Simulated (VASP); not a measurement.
# VRe (Cmmm) in VASP: single point with r2SCAN

Aim: the single point of VRe with r2SCAN.

Program: VASP 6.6.1. These are calculated values, not measurements. Logs are shortened: lines on timing, memory, paths and dates and some standing lists are left out, and cuts for length are marked.

### 1 The cell of the first run

The structure is orthorhombic, space group Cmmm (No. 65). Conventional cell: a = 3.030 Å, b = 4.373 Å, c = 4.231 Å, α = 90.00°, β = 90.00°, γ = 90.00°. V (site symmetry mmm) has 8 Re at 2.60 to 3.04 Å and 6 V at 2.66 to 3.03 Å within 3.4 Å. Re (site symmetry mmm) has 8 V at 2.60 to 3.04 Å and 6 Re at 2.66 to 3.03 Å within 3.4 Å.

### 2 Single point, r2SCAN

Contents of POSCAR:

```
VRe
1.0
    1.5148466500     -2.1866679986      0.0000000000
    1.5148466500      2.1866679986      0.0000000000
    0.0000000000      0.0000000000      4.2305703037
V Re
1 1
Direct
    0.5000000000      0.5000000000      0.5000000000
    0.0000000000      0.0000000000      0.0000000000
```

Contents of INCAR.step1:

```
SYSTEM = VRe
PREC = Accurate
ENCUT = 520
ISMEAR = -1
SIGMA = 0.03
LREAL = .FALSE.
LASPH = .TRUE.
NELM = 100
NBANDS = 17
GGA = PE
ALGO = Normal
EDIFF = 1E-4
LWAVE = .TRUE.
LCHARG = .FALSE.
```

Contents of INCAR.step2:

```
SYSTEM = VRe
PREC = Accurate
ENCUT = 520
EDIFF = 1E-7
ISMEAR = -1
SIGMA = 0.03
LREAL = .FALSE.
LASPH = .TRUE.
NELM = 100
ALGO = Normal
ISIF = 2
LWAVE = .FALSE.
LCHARG = .TRUE.
METAGGA = R2SCAN
LMIXTAU = .TRUE.
LELF = .TRUE.
LVHAR = .TRUE.
NBANDS = 17
ISTART = 1
```

Contents of KPOINTS:

```
regular mesh
0
G
  13 13 8
  0 0 0
```

Potentials or basis: VASP PAW PBE potentials, release 64 (V_sv, Re).

Started as:

```console
cat potpaw_PBE.64/V_sv/POTCAR potpaw_PBE.64/Re/POTCAR > POTCAR
cp INCAR.step1 INCAR
mpirun -np 1 vasp_std > vasp.out
cp INCAR.step2 INCAR
mpirun -np 1 vasp_std > vasp.out
```

OUTCAR:

```text
SYSTEM = VRe
   PREC = Accurate
   ENCUT = 520
   EDIFF = 1E-7
   ISMEAR = -1
   LREAL = .FALSE.
   LASPH = .TRUE.
   NELM = 100
   ISIF = 2
   METAGGA = R2SCAN
   ISTART = 1

 ion  position               nearest neighbor table
   1  0.500  0.500  0.500-   2 2.60   2 2.60   2 2.60   2 2.60   2 3.04   2 3.04   2 3.04   2 3.04

   2  0.000  0.000  0.000-   1 2.60   1 2.60   1 2.60   1 2.60   1 3.04   1 3.04   1 3.04   1 3.04

  LATTYP: Found a base centered orthorhombic cell.
 ALAT       =     3.0296933000
 B/A-ratio  =     1.4434913254
 C/A-ratio  =     1.3963691651

  Lattice vectors:

 A1 = (   1.5148466500,  -2.1866679986,   0.0000000000)
 A2 = (   1.5148466500,   2.1866679986,   0.0000000000)
 A3 = (   0.0000000000,   0.0000000000,   4.2305703037)

Analysis of symmetry for initial positions (statically):
=====================================================================
 Subroutine PRICEL returns:
 Original cell was already a primitive cell.

 Routine SETGRP: Setting up the symmetry group for a
 base centered orthorhombic supercell.

 Subroutine GETGRP returns: Found  8 space group operations
 (whereof  8 operations were pure point group operations)
 out of a pool of  8 trial point group operations.

The static configuration has the point symmetry D_2h.

Analysis of symmetry for dynamics (positions and initial velocities):
=====================================================================
 Subroutine PRICEL returns:
 Original cell was already a primitive cell.

 Routine SETGRP: Setting up the symmetry group for a
 base centered orthorhombic supercell.

 Subroutine GETGRP returns: Found  8 space group operations
 (whereof  8 operations were pure point group operations)
 out of a pool of  8 trial point group operations.

The dynamic configuration has the point symmetry D_2h.

 Subroutine INISYM returns: Found  8 space group operations
 (whereof  8 operations are pure point group operations),
 and found     1 'primitive' translations

----------------------------------------------------------------------------------------

                                     Primitive cell

  volume of cell :      28.0272

  direct lattice vectors                    reciprocal lattice vectors
     1.514846650 -2.186667999  0.000000000     0.330066413 -0.228658397  0.000000000
     1.514846650  2.186667999  0.000000000     0.330066413  0.228658397  0.000000000
     0.000000000  0.000000000  4.230570304     0.000000000  0.000000000  0.236374750

  length of vectors
     2.660127311  2.660127311  4.230570304     0.401532688  0.401532688  0.236374750
[... 81 lines left out ...]
   EDIFF  = 0.1E-06   stopping-criterion for ELM
   LREAL  =      F    real-space projection
   EDIFFG = 0.1E-05   stopping-criterion for IOM
   NSW    =      0    number of steps for IOM
   IBRION =     -1    ionic relax: 0-MD 1-quasi-New 2-CG
   NFREE  =      0    steps in history (QN), initial steepest desc. (CG)
   ISIF   =      2    stress and relaxation
   ISYM   =      2    0-nonsym 1-usesym 2-fastsym
   POTIM  = 0.5000    time-step for ionic-motion
   TEBEG  =    0.0;   TEEND  =   0.0 temperature during run
   PSTRESS=    0.0 pullay stress
   NELECT =      20.0000    total number of electrons
   NUPDOWN=      -1.0000    fix difference up-down
   EMIN   =  10.00;   EMAX   =-10.00  energy-range for DOS
   EFERMI =   0.00;   METHOD = LEGACY
   ISMEAR =    -1;   SIGMA  =   0.03  broadening in eV -4-tet -1-fermi 0-gaus
   EFERMI_NEDOS =   21; number of points for ismear=-14 and -15
   IALGO  =     38    algorithm
   IMIX   =      4    mixing-type and parameters
     AMIX     =   0.40;   BMIX     =  1.00
     AMIX_MAG =   1.60;   BMIX_MAG =  1.00
  volume/ion in A,a.u.               =      14.01        94.57
  Fermi-wavevector in a.u.,A,eV,Ry     =   1.462934  2.764544 29.118854  2.140175
  Thomas-Fermi vector in A             =   2.579088
   LORBIT       =      0    0 simple, 1 ext, 2 COOP (PROOUT), +10 PAW based schemes
   METAGGA = R2SCAN    functional components
   LHFCALC =     F    Hartree Fock is set to
   AEXX    =    0.0000 exact exchange contribution
   IVDW    =     0    specifies the selected vdW correction
   LEPSILON=     F    determine dielectric tensor
   LRPA    =     F    only Hartree local field effects (RPA)
 non-spin polarized calculation
  energy-cutoff  :      520.00
  volume of cell :       28.03
 maximum number of plane-waves:       768
   NGX =  9   NGY =  9   NGZ = 15

 number of electron      20.0000004 magnetization

 Free energy of the ion-electron system (eV)
  ---------------------------------------------------
  ext. energy  EPLUGINS =         0.00000000
  ---------------------------------------------------
  free energy    TOTEN  =       -67.27326099 eV

  energy without entropy =      -67.27054534  energy(sigma->0) =      -67.27190316

 E-fermi :   9.2237     XC(G=0): -14.5956

 val. band max:        9.2214298116   @ k =  -0.2308   0.0769   0.3750
 cond. band min:       9.2285539316   @ k =  -0.2308   0.2308   0.5000
 fundamental gap:      0.0071241200
 Fermi energy:         9.2236695734

 k-point     1 :       0.0000    0.0000    0.0000
  band No.  band energies     occupation
      1     -57.7134      2.00000
      2     -30.4978      2.00000
      3     -30.1415      2.00000
      4     -30.0112      2.00000
      5      -0.3905      2.00000
      6       3.3786      2.00000
[... 457 lines left out ...]
      4     -30.2054      2.00000
      5       4.1741      2.00000
      6       5.0119      2.00000
[... 9 lines left out ...]
     16      16.0540      0.00000
     17      21.4713      0.00000

 [... further k-points ...]

------------------------ aborting loop because EDIFF is reached ----------------------------------------

  FORCE on cell =-STRESS in cart. coord.  units (eV):
  Direction    XX          YY          ZZ          XY          YZ          ZX
  --------------------------------------------------------------------------------------
  -------------------------------------------------------------------------------------
  Total       -0.1456348     -0.3972413     -0.1970148      0.0000000      0.0000000      0.0000000
  in kB       -8.3252130    -22.7082964    -11.2623514      0.0000000      0.0000000      0.0000000
  external PRESSURE =     -14.0986203 kB  Pullay stress =       0.0000000 kB

 VOLUME and BASIS-vectors are now :
 -----------------------------------------------------------------------------
  energy-cutoff  :      520.00
  volume of cell :       28.03
      direct lattice vectors                 reciprocal lattice vectors
     1.514846650 -2.186667999  0.000000000     0.330066413 -0.228658397  0.000000000
     1.514846650  2.186667999  0.000000000     0.330066413  0.228658397  0.000000000
     0.000000000  0.000000000  4.230570304     0.000000000  0.000000000  0.236374750

 POSITION                                       TOTAL-FORCE (eV/Angst)
 -----------------------------------------------------------------------------------
      1.51485      0.00000      2.11529         0.000000      0.000000      0.000000
      0.00000      0.00000      0.00000        -0.000000     -0.000000      0.000000
 -----------------------------------------------------------------------------------
    total drift:                                0.000000      0.000000      0.000000

  FREE ENERGIE OF THE ION-ELECTRON SYSTEM (eV)
  ---------------------------------------------------
  free  energy   TOTEN  =       -67.2732609885 eV

  energy  without entropy=      -67.2705453394  energy(sigma->0) =      -67.27190316
```

OUTCAR.step1:

```text
SYSTEM = VRe
   PREC = Accurate
   ENCUT = 520
   ISMEAR = -1
   LREAL = .FALSE.
   LASPH = .TRUE.
[... 703 lines left out ...]
      1.51485      0.00000      2.11529        -0.000000     -0.000000      0.000000
      0.00000      0.00000      0.00000         0.000000      0.000000      0.000000
 -----------------------------------------------------------------------------------
    total drift:                                0.000000      0.000000      0.000000

  FREE ENERGIE OF THE ION-ELECTRON SYSTEM (eV)
  ---------------------------------------------------
  free  energy   TOTEN  =       -21.9645556273 eV

  energy  without entropy=      -21.9613382587  energy(sigma->0) =      -21.96294694
```

Wall time 10 min (1 thread of AMD EPYC 7R13, shared host); peak memory 0.21 GiB.

What came out:

| Quantity | Value |
| --- | --- |
| Free energy | -67.2733 eV |
| Pressure | -1.4 GPa |
| Band gap on the k mesh | zero (bands 10 and 11 overlap by 2.64 eV) |

Stress tensor (GPa, compression positive):
```
-0.83  0.00  0.00
 0.00 -2.27  0.00
 0.00  0.00 -1.13
```

Caveat: the PAW data sets were made with another functional, which shifts forces and pressure a little; spin-orbit coupling is left out, which moves the levels of the heavy elements.
